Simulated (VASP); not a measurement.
# A VASP study of B6As (r2SCAN): structure first, properties next, part 2 of 2

Wanted: the relaxed cell of B6As and its properties. The start is a computed cell from the Materials Project.

VASP 6.6.1; r2SCAN; plane waves and PAW (B, As).

So far, gap on the k-mesh (eV): step 2 (relaxing cell and atoms (r2SCAN)) 2.88; step 5 (total and projected DOS (r2SCAN)) 2.88; step 6 (volume scan with r2SCAN) 3.01.

## Step 7: Volume scan with r2SCAN (run 2)

INCAR reads:

```
SYSTEM = B6As
PREC = Accurate
ENCUT = 420
EDIFF = 1E-06
NELM = 100
ISMEAR = 0
SIGMA = 0.05
LREAL = .FALSE.
ALGO = Normal
METAGGA = R2SCAN
LASPH = .TRUE.
NBANDS = 37
LORBIT = 11
LWAVE = .FALSE.
LCHARG = .FALSE.
KPAR = 8
ISIF = 2
```

POSCAR reads:

```
B6As
1.0
    3.0267302606      1.7474835307      3.9126524387
   -3.0267302606      1.7474835307      3.9126524387
    0.0000000000     -3.4949670614      3.9126524387
B As
12 2
Direct
    0.0151726854      0.0151726854      0.3249499672
    0.0151726854      0.3249499672      0.0151726854
    0.8217650318      0.2726610933      0.8217650318
    0.8217650318      0.8217650318      0.2726610933
    0.2726610933      0.8217650318      0.8217650318
    0.7273389067      0.1782349682      0.1782349682
    0.1782349682      0.7273389067      0.1782349682
    0.1782349682      0.1782349682      0.7273389067
    0.9848273146      0.6750500328      0.9848273146
    0.9848273146      0.9848273146      0.6750500328
    0.6750500328      0.9848273146      0.9848273146
    0.3249499672      0.0151726854      0.0151726854
    0.6004097805      0.6004097805      0.6004097805
    0.3995902195      0.3995902195      0.3995902195
```

KPOINTS reads:

```
Automatic mesh
0
Gamma
6 6 6
0 0 0
```

PAW data sets: B and As (PBE family, release 64).

Started as:

```bash
$ mpirun -np 8 vasp_std
```

The job ended after 46 s (8 MPI ranks of AMD EPYC 9R45, shared host; peak memory 2.1 GiB; 5.8 min of CPU time).

This step gave:

```yaml
free_energy_toten: -120.3175 eV
fermi_energy: 4.978 eV
pressure: 8.939 GPa
gap_on_the_k_mesh: 2.966 eV
least_direct_gap_on_the_k_mesh: 3.051 eV
```

Force by atom:

```
atom  x (eV/Å)  y (eV/Å)  z (eV/Å)   size
  B1     0.000    -0.019     0.192  0.193
  B2    -0.017     0.010     0.192  0.193
  B3    -0.169     0.097    -0.021  0.196
  B4     0.000    -0.195    -0.021  0.196
  B5     0.169     0.097    -0.021  0.196
  B6    -0.169    -0.097     0.021  0.196
  B7     0.169    -0.097     0.021  0.196
  B8     0.000     0.195     0.021  0.196
  B9     0.017    -0.010    -0.192  0.193
 B10     0.000     0.019    -0.192  0.193
 B11    -0.017    -0.010    -0.192  0.193
 B12     0.017     0.010     0.192  0.193
As13     0.000     0.000     0.055  0.055
As14     0.000     0.000    -0.055  0.055
```

The pressure falls from 14.06 to 8.94 GPa.

The run ends at a pressure of 8.94 GPa, with forces up to 0.20 eV/Å.

## Step 8: Volume scan with r2SCAN (run 3)

INCAR is that of step 7.

Edit POSCAR of step 7 so:

```diff
@@ -2,5 +2,5 @@
 1.0
-    3.0267302606      1.7474835307      3.9126524387
-   -3.0267302606      1.7474835307      3.9126524387
-    0.0000000000     -3.4949670614      3.9126524387
+    3.0476049220      1.7595355221      3.9396371013
+   -3.0476049220      1.7595355221      3.9396371013
+    0.0000000000     -3.5190710443      3.9396371013
 B As
```

KPOINTS is that of step 7.

Started as:

```bash
$ mpirun -np 8 vasp_std
```

Elapsed: 43 s, on 8 MPI ranks; peak memory 2.1 GiB; 5.6 min of CPU time.

The pressure falls from 8.94 to 4.27 GPa.

The run ends at a pressure of 4.27 GPa, with forces up to 0.096 eV/Å.

## Step 9: Volume scan with r2SCAN (run 4)

INCAR is that of step 8.

Edit POSCAR of step 8 so:

```diff
@@ -2,5 +2,5 @@
 1.0
-    3.0476049220      1.7595355221      3.9396371013
-   -3.0476049220      1.7595355221      3.9396371013
-    0.0000000000     -3.5190710443      3.9396371013
+    3.0681974718      1.7714246363      3.9662570784
+   -3.0681974718      1.7714246363      3.9662570784
+    0.0000000000     -3.5428492726      3.9662570784
 B As
```

KPOINTS is that of step 8.

Started as:

```bash
$ mpirun -np 8 vasp_std
```

The job ended after 44 s (8 MPI ranks; peak memory 2.1 GiB).

The pressure falls from 4.27 to 0.02 GPa.

The run ends at a pressure of 0.02 GPa, with forces up to 0.0057 eV/Å.

## Step 10: Volume scan with r2SCAN (run 5)

INCAR is that of step 9.

Edit POSCAR of step 9 so:

```diff
@@ -2,5 +2,5 @@
 1.0
-    3.0681974718      1.7714246363      3.9662570784
-   -3.0681974718      1.7714246363      3.9662570784
-    0.0000000000     -3.5428492726      3.9662570784
+    3.0885172525      1.7831562672      3.9925244471
+   -3.0885172525      1.7831562672      3.9925244471
+    0.0000000000     -3.5663125343      3.9925244471
 B As
```

KPOINTS is that of step 9.

Started as:

```bash
$ mpirun -np 8 vasp_std
```

The job ended after 43 s (8 MPI ranks; peak memory 2.1 GiB).

The pressure falls from 0.02 to -3.85 GPa.

The run ends at a pressure of -3.85 GPa, with forces up to 0.094 eV/Å.

## Step 11: Volume scan with r2SCAN (run 6)

INCAR is that of step 10.

Edit POSCAR of step 10 so:

```diff
@@ -2,5 +2,5 @@
 1.0
-    3.0885172525      1.7831562672      3.9925244471
-   -3.0885172525      1.7831562672      3.9925244471
-    0.0000000000     -3.5663125343      3.9925244471
+    3.1085731213      1.7947355284      4.0184506569
+   -3.1085731213      1.7947355284      4.0184506569
+    0.0000000000     -3.5894710569      4.0184506569
 B As
```

KPOINTS is that of step 10.

Started as:

```bash
$ mpirun -np 8 vasp_std
```

It took 43 s on 8 MPI ranks; peak memory 2.1 GiB.

The pressure falls from -3.85 to -7.38 GPa.

The run ends at a pressure of -7.38 GPa, with forces up to 0.18 eV/Å.

## Step 12: Volume scan with r2SCAN (run 7)

A prediction first. A parabola through the 6 pressures of evenly scaled cells so far, P = 0.01 -203.3 t +382 t² GPa with t = ln(V/V₁) and V₁ the volume at scale 1, gives -10.54 GPa at t = +0.0583.

INCAR is that of step 11.

Edit POSCAR of step 11 so:

```diff
@@ -2,5 +2,5 @@
 1.0
-    3.1085731213      1.7947355284      4.0184506569
-   -3.1085731213      1.7947355284      4.0184506569
-    0.0000000000     -3.5894710569      4.0184506569
+    3.1283734840      1.8061672731      4.0440465742
+   -3.1283734840      1.8061672731      4.0440465742
+    0.0000000000     -3.6123345463      4.0440465742
 B As
```

KPOINTS is that of step 11.

Started as:

```bash
$ mpirun -np 8 vasp_std
```

It took 43 s on 8 MPI ranks; peak memory 2.1 GiB.

The pressure falls from -7.38 to -10.60 GPa. The parabola predicted -10.54 GPa, +0.06 GPa off.

## Step 13: The series together

Times are for 8 MPI ranks of AMD EPYC 9R45, shared host. The series side by side:

```
no.  volume scale  energy above the lowest point (meV/atom)  pressure (GPa)  gap on the k-mesh (eV)  time  memory (GiB)
  1          0.94                                     23.39           14.06                   3.010  47 s           2.1
  2          0.96                                     10.12           8.939                   2.966  46 s           2.1
  3          0.98                                      2.49           4.272                   2.922  43 s           2.1
  4             1                                         0         0.02153                   2.879  44 s           2.1
  5          1.02                                      2.19          -3.852                   2.837  43 s           2.1
  6          1.04                                      8.65          -7.382                   2.758  43 s           2.1
  7          1.06                                        19          -10.60                   2.659  43 s           2.1
```

## Step 14: Fit for r2SCAN

This step: Birch-Murnaghan fit, r2SCAN; plane waves and PAW (VASP 6.6.1).

This step runs nothing: it gathers the runs above.

Numbers from this step:

```yaml
pressure_derivative_of_the_bulk_modulus: 3.652
r_m_s_error_of_the_fit: 3.54e-7 eV/atom
minimum_inside_the_sampled_range: yes
bulk_modulus: 202.6 GPa
equilibrium_volume_of_the_fit: 9.242 Å³/atom
```

Table of energy above the fitted minimum by volume:

```
volume (Å³/atom)  energy above the fitted minimum (eV/atom)
           8.684                                     0.0234
           8.869                                     0.0101
           9.054                                    0.00249
           9.239                                     2.3e-7
           9.423                                    0.00219
           9.608                                    0.00865
           9.793                                     0.0190
```

The fitted volume lies +0.03 % from the relaxed one. The atoms bear forces along the scan, since they were held; freeing them would lower the modulus.

## Step 15: Independent-particle dielectric function (r2SCAN)

This step: r2SCAN; plane waves and PAW (B, As) (VASP 6.6.1).

LOPTICS sums transitions from filled to empty bands. The mesh is finer than in the run before. NBANDS is raised for it.

Edit INCAR of step 12 so:

```diff
@@ -11,3 +11,3 @@
 LASPH = .TRUE.
-NBANDS = 37
+NBANDS = 135
 LORBIT = 11
@@ -16,2 +16,4 @@
 KPAR = 8
-ISIF = 2
+LOPTICS = .TRUE.
+NEDOS = 1500
+CSHIFT = 0.1
```

Edit POSCAR of step 12 so:

```diff
@@ -2,5 +2,5 @@
 1.0
-    3.1283734840      1.8061672731      4.0440465742
-   -3.1283734840      1.8061672731      4.0440465742
-    0.0000000000     -3.6123345463      4.0440465742
+    3.0681974718      1.7714246363      3.9662570784
+   -3.0681974718      1.7714246363      3.9662570784
+    0.0000000000     -3.5428492726      3.9662570784
 B As
```

KPOINTS reads:

```
Automatic mesh
0
Gamma
8 8 8
0 0 0
```

Started as:

```bash
$ mpirun -np 8 vasp_std
```

Run time: 4.5 min. Hardware: 8 MPI ranks; peak memory 6.8 GiB.

These are independent-particle spectra without excitons or local fields, and fine structure depends on the mesh and on CSHIFT.

This step gave:

| Item | Value |
| --- | --- |
| bands | 135 |
| irreducible k points | 65 |
| free energy (TOTEN) | -120.4591 eV |
| Fermi energy | 4.601 eV |
| pressure | 0.02133 GPa |
| conduction bottom at k | 0.5, 0, 0 |
| gap on the k-mesh | 2.879 eV |
| least direct gap on the k-mesh | 2.966 eV |

The imaginary dielectric function has structure finer than the step of the table below, so its rows give means over 1 eV, whole bins alone (the curve runs from 0 to 25.0 eV). Peaks (eV: height): xx 6.7: 17.2; zz 5.2: 13.4, 6.3: 15.4, 6.9: 14.3.

Imaginary dielectric function against photon energy; means over each step:

```
photon energy (eV)      xx      zz
                 1  0.0284  0.0368
                 2  0.0677  0.0929
                 3   0.152   0.267
                 4   0.803    2.73
                 5    5.71    10.4
                 6    12.1    13.2
                 7    16.0    13.2
                 8    12.6    9.65
                 9    9.32    6.69
                10    6.32    6.30
                11    4.14    4.73
                12    2.83    3.42
                13    1.80    1.97
                14    1.50    1.56
                15    1.18    1.25
                16   0.974    1.13
                17   0.797    1.12
                18   0.675   0.816
                19   0.573   0.560
                20   0.495   0.474
                21   0.367   0.391
                22   0.300   0.297
                23   0.261   0.250
                24   0.214   0.242
```

Real dielectric function against photon energy:

```
photon energy (eV)       xx       zz
               0.0     7.54     8.00
               0.5     7.57     8.05
               1.0     7.67     8.18
               1.5     7.85     8.41
               2.0     8.13     8.78
               2.5     8.53     9.34
               3.0     9.11     10.2
               3.5     10.0     11.7
               4.0     11.5     14.4
               4.5     13.7     15.6
               5.0     15.1     14.6
               5.5     13.8     8.87
               6.0     13.0     8.59
               6.5     9.55     3.18
               7.0     4.35     1.48
               7.5    0.136   -0.900
               8.0    -1.15    -2.35
               8.5    -2.11    -2.13
               9.0    -2.81    -1.36
               9.5    -4.10    -1.47
              10.0    -4.55    -1.88
              10.5    -3.96    -2.78
              11.0    -3.74    -2.67
              11.5    -3.37    -2.73
              12.0    -3.22    -3.15
              12.5    -2.97    -2.92
              13.0    -2.32    -2.47
              13.5    -2.02    -1.91
              14.0    -1.84    -1.73
              14.5    -1.61    -1.51
              15.0    -1.47    -1.31
              15.5    -1.25    -1.12
              16.0    -1.12   -0.838
              16.5    -1.01   -0.877
              17.0   -0.908   -0.845
              17.5   -0.786   -0.925
              18.0   -0.697   -0.941
              18.5   -0.608   -0.768
              19.0   -0.532   -0.626
              19.5   -0.452   -0.522
              20.0   -0.421   -0.423
              20.5   -0.364   -0.353
              21.0   -0.301   -0.334
              21.5   -0.214   -0.250
              22.0   -0.132   -0.150
              22.5  -0.0724   -0.115
              23.0  -0.0527  -0.0320
              23.5  0.00407   0.0332
              24.0   0.0619   0.0659
              24.5    0.112    0.102
```

The mean of ε2 over directions passes 5 % of its top at 3.90 eV, against a least direct gap of 2.97 eV on this mesh, so the first direct transitions are weak, forbidden or few.

## Step 16: Outcome

* relaxed volume: 9.239 Å³/atom
* relaxed conventional cell a, b, c: 6.136, 6.136, 11.899 Å; angles 90.0, 90.0, 120.0°
* space group after relaxing, within 0.02 Å: R-3m (No. 166)
* band gap: 2.88 eV, indirect (least direct gap of that run 2.97 eV)
* gap among the points of the DOS mesh alone, an upper bound: 2.88 eV
* bulk modulus from the fit: 203 GPa
* volume from the fit: 9.24 Å³/atom
* strongest peak of ε2, mean over directions: 6.82 eV
* ε1 at zero frequency, no local fields, mean: 7.69

In words: With r2SCAN, B6As relaxes to 9.239 Å³/atom in space group R-3m (held by the symmetry of the run), has an indirect gap of 2.88 eV and has a bulk modulus of 203 GPa at fixed shape and positions, an upper bound. Band structure (r2SCAN): On this path the gap is indirect, 2.88 eV, with the valence top at Z and the conduction bottom at L. The least direct gap is 2.97 eV. Semilocal functionals usually underestimate gaps. Spin-orbit coupling is left out; it would split some degenerate bands. No search among competing phases was made, and a listed structure need not be the one stable at ambient conditions. All values are for a static lattice at zero temperature.

[Lines on the potential files, build, host, timing and source positions are cut from VASP's logs without a mark.]

[Logs are printed without paths, hosts, clocks, repeated set-up lines and the standing remarks that a program may print on its own settings, such as how far it seeks lower states.]

[Hosts, paths, dates, database ids (printed as entryN), source tags and the programs' standing remarks are cut or masked in the printed files.]

[A measured line is paired with the nearest computed mode of its activity, which favours agreement.]

[In band tables of VASP the shares of atoms and orbitals are scaled to a sum of 1 inside the atoms' spheres.]
